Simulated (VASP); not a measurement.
# MgRh (P4mm) in VASP: further runs

The runs below take MgRh through single point, with r2SCAN.

All numbers are computed with VASP 6.6.1; they aren't measurements. Logs are shortened: lines on timing, memory, paths and dates and some standing lists are left out, and cuts for length are marked.

### 1 The cell of the first run

Symmetry: P4mm, No. 99, tetragonal system. Conventional cell: a = 3.099 Å, b = 3.099 Å, c = 3.099 Å, α = 90.00°, β = 90.00°, γ = 90.00°. Within 3.4 Å of Mg (site symmetry 4mm) lie 8 Rh at 2.57 to 2.80 Å and 6 Mg at 3.10 Å. Rh (site symmetry 4mm) has 8 Mg at 2.57 to 2.80 Å and 6 Rh at 3.10 Å within 3.4 Å.

### 2 Single point, r2SCAN

Input file POSCAR:

```
MgRh
1.0
    3.0992000000      0.0000000000      0.0000000000
    0.0000000000      3.0992000000      0.0000000000
    0.0000000000      0.0000000000      3.0992000000
Mg Rh
1 1
Direct
    0.0645327827      0.0000000000      0.0000000000
    0.5000000000      0.5000000000      0.5000000000
```

Input file INCAR.step1:

```
PREC = Accurate
ENCUT = 520
ISMEAR = 0
SIGMA = 0.15
LREAL = F
LASPH = T
NELM = 80
NBANDS = 16
GGA = PE
ALGO = Normal
EDIFF = 1E-4
LWAVE = T
LCHARG = F
```

Input file INCAR.step2:

```
PREC = Accurate
ENCUT = 520
EDIFF = 1E-7
ISMEAR = 0
SIGMA = 0.15
LREAL = F
LASPH = T
NELM = 80
ALGO = Normal
ISIF = 2
LWAVE = F
LCHARG = T
METAGGA = R2SCAN
LMIXTAU = T
LELF = T
LVHAR = T
NBANDS = 16
ISTART = 1
```

Input file KPOINTS:

```
Automatic mesh
0
Gamma
  16 16 16
```

Potentials or basis: VASP PAW PBE potentials, release 64 (Mg, Rh_pv).

Started as:

```
> cat potpaw_PBE.64/Mg/POTCAR potpaw_PBE.64/Rh_pv/POTCAR > POTCAR
> cp INCAR.step1 INCAR
> mpirun -np 1 vasp_std > vasp.out
> cp INCAR.step2 INCAR
> mpirun -np 1 vasp_std > vasp.out
```

OUTCAR:

```text
PREC = Accurate
   ENCUT = 520
   EDIFF = 1E-7
   ISMEAR = 0
   LREAL = F
   LASPH = T
   NELM = 80
   ISIF = 2
   METAGGA = R2SCAN
   ISTART = 1

 ion  position               nearest neighbor table
   1  0.065  0.000  0.000-   2 2.57   2 2.57   2 2.57   2 2.57   2 2.80   2 2.80   2 2.80   2 2.80

   2  0.500  0.500  0.500-   1 2.57   1 2.57   1 2.57   1 2.57   1 2.80   1 2.80   1 2.80   1 2.80

  LATTYP: Found a simple cubic cell.
 ALAT       =     3.0992000000

  Lattice vectors:

 A1 = (   3.0992000000,   0.0000000000,   0.0000000000)
 A2 = (   0.0000000000,   3.0992000000,   0.0000000000)
 A3 = (   0.0000000000,   0.0000000000,   3.0992000000)

Analysis of symmetry for initial positions (statically):
=====================================================================
 Subroutine PRICEL returns:
 Original cell was already a primitive cell.

 Routine SETGRP: Setting up the symmetry group for a
 simple cubic supercell.

 Subroutine GETGRP returns: Found  8 space group operations
 (whereof  8 operations were pure point group operations)
 out of a pool of 48 trial point group operations.

The static configuration has the point symmetry C_4v.

Analysis of symmetry for dynamics (positions and initial velocities):
=====================================================================
 Subroutine PRICEL returns:
 Original cell was already a primitive cell.

 Routine SETGRP: Setting up the symmetry group for a
 simple cubic supercell.

 Subroutine GETGRP returns: Found  8 space group operations
 (whereof  8 operations were pure point group operations)
 out of a pool of 48 trial point group operations.

The dynamic configuration has the point symmetry C_4v.

 Subroutine INISYM returns: Found  8 space group operations
 (whereof  8 operations are pure point group operations),
 and found     1 'primitive' translations

----------------------------------------------------------------------------------------

                                     Primitive cell

  volume of cell :      29.7679

  direct lattice vectors                    reciprocal lattice vectors
     3.099200000  0.000000000  0.000000000     0.322663913  0.000000000  0.000000000
     0.000000000  3.099200000  0.000000000     0.000000000  0.322663913  0.000000000
     0.000000000  0.000000000  3.099200000     0.000000000  0.000000000  0.322663913

  length of vectors
     3.099200000  3.099200000  3.099200000     0.322663913  0.322663913  0.322663913

  position of ions in fractional coordinates (direct lattice)
     0.064532783  0.000000000  0.000000000
     0.500000000  0.500000000  0.500000000

  ion indices of the primitive-cell ions
   primitive index   ion index
                 1           1
                 2           2

----------------------------------------------------------------------------------------

 KPOINTS: Automatic mesh

Automatic generation of k-mesh.
 Grid dimensions read from file:
 generate k-points for:   16   16   16

 Generating k-lattice:

  Cartesian coordinates                     Fractional coordinates (reciprocal lattice)
     0.020166495  0.000000000  0.000000000     0.062500000  0.000000000  0.000000000
     0.000000000  0.020166495  0.000000000     0.000000000  0.062500000  0.000000000
     0.000000000  0.000000000  0.020166495     0.000000000  0.000000000  0.062500000

  Length of vectors
     0.020166495  0.020166495  0.020166495

  Shift w.r.t. Gamma in fractional coordinates (k-lattice)
     0.000000000  0.000000000  0.000000000

 Subroutine IBZKPT returns following result:
 ===========================================

 Found    405 irreducible k-points:

 Following reciprocal coordinates:
            Coordinates               Weight
  0.000000  0.000000  0.000000      1.000000
  0.062500  0.000000  0.000000      2.000000
  0.000000  0.062500  0.000000      4.000000
  0.125000  0.000000  0.000000      2.000000
  0.000000  0.125000  0.000000      4.000000
  0.187500  0.000000  0.000000      2.000000
[... 16 lines left out ...]
  0.187500  0.062500  0.000000      8.000000
  0.000000  0.187500  0.062500      8.000000
 [... further k-points ...]
   k-points           NKPTS =    405   k-points in BZ     NKDIM =    405   number of bands    NBANDS=     16
   number of dos      NEDOS =    301   number of ions     NIONS =      2
   total plane-waves  NPLWV =  13824
   dimension x,y,z NGX =    24 NGY =   24 NGZ =   24
   dimension x,y,z NGXF=    48 NGYF=   48 NGZF=   48
   ions per type =               1   1
   NGX,Y,Z   is equivalent  to a cutoff of  12.87, 12.87, 12.87 a.u.
   NGXF,Y,Z  is equivalent  to a cutoff of  25.75, 25.75, 25.75 a.u.
 SYSTEM =  unknown system
   PREC   = accura    normal or accurate (medium, high low for compatibility)
   ISTART =      1    job   : 0-new  1-cont  2-samecut
   ICHARG =      0    charge: 1-file 2-atom 10-const
   ISPIN  =      1    spin polarized calculation?
   LNONCOLLINEAR =      F non collinear calculations
   LSORBIT =      F    spin-orbit coupling
   LASPH  =      T    aspherical Exc in radial PAW
   ENCUT  =  520.0 eV  38.22 Ry    6.18 a.u.   5.76  5.76  5.76*2*pi/ulx,y,z
   NELM   =     80;   NELMIN=  2; NELMDL=  0     # of ELM steps
   EDIFF  = 0.1E-06   stopping-criterion for ELM
   LREAL  =      F    real-space projection
   EDIFFG = 0.1E-05   stopping-criterion for IOM
   NSW    =      0    number of steps for IOM
   IBRION =     -1    ionic relax: 0-MD 1-quasi-New 2-CG
   NFREE  =      0    steps in history (QN), initial steepest desc. (CG)
   ISIF   =      2    stress and relaxation
   ISYM   =      2    0-nonsym 1-usesym 2-fastsym
   POTIM  = 0.5000    time-step for ionic-motion
   TEBEG  =    0.0;   TEEND  =   0.0 temperature during run
   PSTRESS=    0.0 pullay stress
   NELECT =      17.0000    total number of electrons
   NUPDOWN=      -1.0000    fix difference up-down
   EMIN   =  10.00;   EMAX   =-10.00  energy-range for DOS
   EFERMI =   0.00;   METHOD = LEGACY
   ISMEAR =     0;   SIGMA  =   0.15  broadening in eV -4-tet -1-fermi 0-gaus
   EFERMI_NEDOS =   21; number of points for ismear=-14 and -15
   IALGO  =     38    algorithm
   IMIX   =      4    mixing-type and parameters
     AMIX     =   0.40;   BMIX     =  1.00
     AMIX_MAG =   1.60;   BMIX_MAG =  1.00
  volume/ion in A,a.u.               =      14.88       100.44
  Fermi-wavevector in a.u.,A,eV,Ry     =   1.358235  2.566692 25.100054  1.844802
  Thomas-Fermi vector in A             =   2.485085
   LORBIT       =      0    0 simple, 1 ext, 2 COOP (PROOUT), +10 PAW based schemes
   METAGGA = R2SCAN    functional components
   LHFCALC =     F    Hartree Fock is set to
   AEXX    =    0.0000 exact exchange contribution
   IVDW    =     0    specifies the selected vdW correction
   LEPSILON=     F    determine dielectric tensor
   LRPA    =     F    only Hartree local field effects (RPA)
 non-spin polarized calculation
 Gauss-broadening in eV      SIGMA  =   0.15
  energy-cutoff  :      520.00
  volume of cell :       29.77
 maximum number of plane-waves:       840
 NGX is ok and might be reduce to    24
   NGX = 11   NGY = 11   NGZ = 11

 number of electron      17.0000011 magnetization

 Free energy of the ion-electron system (eV)
  ---------------------------------------------------
  ext. energy  EPLUGINS =         0.00000000
  ---------------------------------------------------
  free energy    TOTEN  =       -29.14294644 eV

  energy without entropy =      -29.13070751  energy(sigma->0) =      -29.13682698

 E-fermi :   6.6016     XC(G=0): -12.5446

 val. band max:        6.5988326396   @ k =   0.2500   0.5000   0.3750
 cond. band min:       6.6061339560   @ k =   0.5000   0.2500   0.0625
 fundamental gap:      0.0073013164
 Fermi energy:         6.6015533796

 k-point     1 :       0.0000    0.0000    0.0000
  band No.  band energies     occupation
      1     -39.9823      2.00000
      2     -39.9823      2.00000
      3     -39.9698      2.00000
      4      -0.6965      2.00000
      5       3.5572      2.00000
      6       3.6017      2.00000
[... 8 lines left out ...]
     15      24.4036      0.00000
     16      26.4413      0.00000

 k-point     2 :       0.0625    0.0000    0.0000
  band No.  band energies     occupation
      1     -39.9820      2.00000
      2     -39.9820      2.00000
      3     -39.9737      2.00000
      4      -0.6239      2.00000
      5       3.5758      2.00000
      6       3.6353      2.00000
[... 8 lines left out ...]
     15      24.6220      0.00000
     16      26.4421      0.00000

 k-point     3 :       0.0000    0.0625    0.0000
  band No.  band energies     occupation
      1     -39.9863      2.00000
      2     -39.9820      2.00000
      3     -39.9694      2.00000
      4      -0.6233      2.00000
      5       3.5861      2.00000
      6       3.6252      2.00000
[... 8 lines left out ...]
     15      24.6309      0.00000
     16      26.4421      0.00000

 k-point     4 :       0.1250    0.0000    0.0000
  band No.  band energies     occupation
      1     -39.9849      2.00000
      2     -39.9811      2.00000
      3     -39.9811      2.00000
      4      -0.4095      2.00000
      5       3.6291      2.00000
      6       3.7301      2.00000
[... 8 lines left out ...]
     15      25.2934      0.00000
     16      26.4445      0.00000

 k-point     5 :       0.0000    0.1250    0.0000
  band No.  band energies     occupation
      1     -39.9975      2.00000
      2     -39.9811      2.00000
      3     -39.9686      2.00000
      4      -0.4071      2.00000
      5       3.6534      2.00000
      6       3.7070      2.00000
[... 8 lines left out ...]
     15      25.3169      0.00000
     16      26.4440      0.00000

 k-point     6 :       0.1875    0.0000    0.0000
  band No.  band energies     occupation
      1     -40.0016      2.00000
      2     -39.9798      2.00000
      3     -39.9798      2.00000
      4      -0.0633      2.00000
      5       3.7108      2.00000
      6       3.8682      2.00000
[... 8 lines left out ...]
     15      26.1972      0.00000
     16      26.1976      0.00000

 k-point     7 :       0.0000    0.1875    0.0000
  band No.  band energies     occupation
      1     -40.0144      2.00000
      2     -39.9798      2.00000
      3     -39.9672      2.00000
      4      -0.0579      2.00000
      5       3.7385      2.00000
      6       3.8435      2.00000
[... 8 lines left out ...]
     15      26.0375      0.00000
     16      26.3591      0.00000

 k-point     8 :       0.2500    0.0000    0.0000
  band No.  band energies     occupation
      1     -40.0212      2.00000
      2     -39.9783      2.00000
      3     -39.9783      2.00000
      4       0.3961      2.00000
      5       3.8103      2.00000
      6       4.0176      2.00000
[... 8 lines left out ...]
     15      25.3196      0.00000
     16      25.3196      0.00000

 k-point     9 :       0.0000    0.2500    0.0000
  band No.  band energies     occupation
      1     -40.0342      2.00000
      2     -39.9783      2.00000
      3     -39.9656      2.00000
      4       0.4057      2.00000
      5       3.8379      2.00000
      6       3.9956      2.00000
[... 8 lines left out ...]
     15      25.3283      0.00000
     16      25.4606      0.00000
[... 172 lines left out ...]
 k-point    19 :       0.0000    0.0625    0.0625
  band No.  band energies     occupation
      1     -39.9861      2.00000
      2     -39.9858      2.00000
      3     -39.9691      2.00000
      4      -0.5504      2.00000
      5       3.6183      2.00000
      6       3.6457      2.00000
[... 8 lines left out ...]
     15      24.8415      0.00000
     16      26.4426      0.00000

 k-point    20 :       0.1250    0.0625    0.0000
  band No.  band energies     occupation
      1     -39.9852      2.00000
      2     -39.9844      2.00000
      3     -39.9808      2.00000
      4      -0.3373      2.00000
      5       3.6579      2.00000
      6       3.7550      2.00000
[... 8 lines left out ...]
     15      25.4099      0.00000
     16      26.4392      0.00000

 k-point    21 :       0.0000    0.1250    0.0625
  band No.  band energies     occupation
      1     -39.9972      2.00000
      2     -39.9851      2.00000
      3     -39.9682      2.00000
      4      -0.3348      2.00000
      5       3.6883      2.00000
      6       3.7260      2.00000
[... 8 lines left out ...]
     15      25.4595      0.00000
     16      26.4523      0.00000

 k-point    22 :       0.0625    0.0000    0.1250
  band No.  band energies     occupation
      1     -39.9972      2.00000
      2     -39.9808      2.00000
      3     -39.9725      2.00000
      4      -0.3355      2.00000
      5       3.6746      2.00000
      6       3.7393      2.00000
[... 8 lines left out ...]
     15      25.4310      0.00000
     16      26.4382      0.00000

 k-point    23 :       0.1875    0.0625    0.0000
  band No.  band energies     occupation
      1     -40.0012      2.00000
      2     -39.9837      2.00000
      3     -39.9795      2.00000
      4       0.0075      2.00000
      5       3.7392      2.00000
      6       3.8944      2.00000
[... 8 lines left out ...]
     15      25.5512      0.00000
     16      26.2382      0.00000

 k-point    24 :       0.0000    0.1875    0.0625
  band No.  band energies     occupation
      1     -40.0140      2.00000
      2     -39.9837      2.00000
      3     -39.9669      2.00000
      4       0.0130      2.00000
      5       3.7711      2.00000
      6       3.8657      2.00000
[... 8 lines left out ...]
     15      25.6969      0.00000
     16      26.1201      0.00000

 [... further k-points ...]

------------------------ aborting loop because EDIFF is reached ----------------------------------------

  FORCE on cell =-STRESS in cart. coord.  units (eV):
  Direction    XX          YY          ZZ          XY          YZ          ZX
  --------------------------------------------------------------------------------------
  -------------------------------------------------------------------------------------
  Total       -0.1513659      0.2098460      0.2098460      0.0000000      0.0000000     -0.0000000
  in kB       -8.1468520     11.2943796     11.2943796      0.0000000      0.0000000     -0.0000000
  external PRESSURE =       4.8139691 kB  Pullay stress =       0.0000000 kB

 VOLUME and BASIS-vectors are now :
 -----------------------------------------------------------------------------
  energy-cutoff  :      520.00
  volume of cell :       29.77
      direct lattice vectors                 reciprocal lattice vectors
     3.099200000  0.000000000  0.000000000     0.322663913  0.000000000  0.000000000
     0.000000000  3.099200000  0.000000000     0.000000000  0.322663913  0.000000000
     0.000000000  0.000000000  3.099200000     0.000000000  0.000000000  0.322663913

 POSITION                                       TOTAL-FORCE (eV/Angst)
 -----------------------------------------------------------------------------------
      0.20000      0.00000      0.00000        -1.117898     -0.000000      0.000000
      1.54960      1.54960      1.54960         1.117898      0.000000     -0.000000
 -----------------------------------------------------------------------------------
    total drift:                               -0.000444     -0.000000      0.000000

  FREE ENERGIE OF THE ION-ELECTRON SYSTEM (eV)
  ---------------------------------------------------
  free  energy   TOTEN  =       -29.1429464443 eV

  energy  without entropy=      -29.1307075064  energy(sigma->0) =      -29.13682698
```

Wall time 3.5 min (1 thread of Intel Xeon Platinum 8559C (Emerald Rapids), shared host); peak memory 0.31 GiB.

What came out:

```
Free energy            : -29.1429 eV
Pressure               : 0.5 GPa
Largest force          : 1.118 eV/Å
Band gap on the k mesh : zero (an odd number of electrons rules out a gap without spin polarisation)
```

Forces on the atoms (eV/Å):
```
Mg  -1.118  0.000  0.000
Rh   1.118  0.000  0.000
```

Levels at points of the mesh, in eV from the Fermi level:
```csv
k point,band 7,band 8,band 9,band 10,band 11,band 12
"(0.00, 0.00, 0.00)",-0.33,-0.28,-0.28,8.80,8.90,8.90
"(0.50, 0.00, 0.00)",-1.36,-1.36,-0.19,1.88,9.77,12.41
"(0.00, 0.50, 0.00)",-1.41,-1.37,-0.15,1.84,9.78,12.47
"(0.50, 0.50, 0.00)",-1.21,0.74,0.74,0.81,4.88,7.80
"(0.00, 0.50, 0.50)",-1.22,0.76,0.76,0.77,4.83,7.76
"(0.50, 0.50, 0.50)",0.83,0.84,4.79,4.79,4.87,7.96
```

Caveat: the cell differs from its parent crystal (all Mg atoms moved -0.200 Å, as atom 1 towards its neighbour atom 1 (Mg) at 3.099 Å); the PAW data sets were made with another functional, which shifts forces and pressure a little.

### 3 Single point, r2SCAN

Edit POSCAR of step 2 so:

```diff
@@ -8,3 +8,3 @@
 Direct
-    0.0645327827      0.0000000000      0.0000000000
+   -0.0483995870      0.0000000000      0.0000000000
     0.5000000000      0.5000000000      0.5000000000
```

Input file INCAR.step1:

```
SYSTEM = MgRh
ALGO     = Normal         ! electronic algorithm
EDIFF    = 1E-4           ! SCF threshold, eV
ENCUT    = 520            ! plane-wave cutoff, eV
GGA      = PE             ! functional
ISMEAR   = 0              ! smearing method
LASPH    = .TRUE.         ! aspherical terms in the spheres
LCHARG   = .FALSE.        ! write CHGCAR
LREAL    = .FALSE.        ! projectors in reciprocal space
LWAVE    = .TRUE.         ! write WAVECAR
NBANDS   = 16             ! bands
NELM     = 80             ! most SCF steps
PREC     = Accurate       ! precision mode
SIGMA    = 0.15           ! smearing width, eV
```

Input file INCAR.step2:

```
SYSTEM = MgRh
ALGO     = Normal         ! electronic algorithm
EDIFF    = 1E-6           ! SCF threshold, eV
ENCUT    = 520            ! plane-wave cutoff, eV
ISIF     = 2              ! what is computed and relaxed
ISMEAR   = 0              ! smearing method
ISTART   = 1            
LASPH    = .TRUE.         ! aspherical terms in the spheres
LCHARG   = .TRUE.         ! write CHGCAR
LELF     = .TRUE.         ! ELF
LMIXTAU  = .TRUE.       
LREAL    = .FALSE.        ! projectors in reciprocal space
LVHAR    = .TRUE.       
LWAVE    = .FALSE.        ! write WAVECAR
METAGGA  = R2SCAN         ! meta-GGA
NBANDS   = 16             ! bands
NELM     = 80             ! most SCF steps
PREC     = Accurate       ! precision mode
SIGMA    = 0.15           ! smearing width, eV
```

Input file KPOINTS:

```
k-points
0
G
  16 16 16
  0 0 0
```

Potentials or basis: VASP PAW PBE potentials, release 64 (Mg, Rh_pv).

Started as:

```
> cat potpaw_PBE.64/Mg/POTCAR potpaw_PBE.64/Rh_pv/POTCAR > POTCAR
> cp INCAR.step1 INCAR
> mpirun -np 1 vasp_std > vasp.out
> cp INCAR.step2 INCAR
> mpirun -np 1 vasp_std > vasp.out
```

Run time: 2.8 min. Hardware: 1 thread of Intel Xeon Platinum 8559C (Emerald Rapids), shared host; peak memory 0.31 GiB.

The run converged. Its results:

```
Free energy            : -29.1920 eV
Pressure               : -0.2 GPa
Largest force          : 0.842 eV/Å
Band gap on the k mesh : zero (an odd number of electrons rules out a gap without spin polarisation)
```

Forces on the atoms (eV/Å):
```
Mg   0.842  0.000  0.000
Rh  -0.842  0.000  0.000
```

Stress tensor (GPa, compression positive):
```
-0.98  0.00  0.00
 0.00  0.12  0.00
 0.00  0.00  0.12
```

Levels at points of the mesh, in eV from the Fermi level:
| k point | band 7 | band 8 | band 9 | band 10 | band 11 | band 12 |
| --- | --- | --- | --- | --- | --- | --- |
| (0.00, 0.00, 0.00) | -0.31 | -0.29 | -0.29 | 8.83 | 8.89 | 8.89 |
| (0.50, 0.00, 0.00) | -1.36 | -1.36 | -0.17 | 1.87 | 9.73 | 12.41 |
| (0.00, 0.50, 0.00) | -1.39 | -1.37 | -0.15 | 1.84 | 9.73 | 12.45 |
| (0.50, 0.50, 0.00) | -1.21 | 0.73 | 0.73 | 0.79 | 4.87 | 7.82 |
| (0.00, 0.50, 0.50) | -1.21 | 0.74 | 0.74 | 0.77 | 4.84 | 7.80 |
| (0.50, 0.50, 0.50) | 0.84 | 0.84 | 4.79 | 4.79 | 4.84 | 8.13 |

Caveat: the cell differs from its parent crystal (all Mg atoms moved +0.150 Å, as atom 1 towards its neighbour atom 1 (Mg) at 3.099 Å); the PAW data sets were made with another functional, which shifts forces and pressure a little.
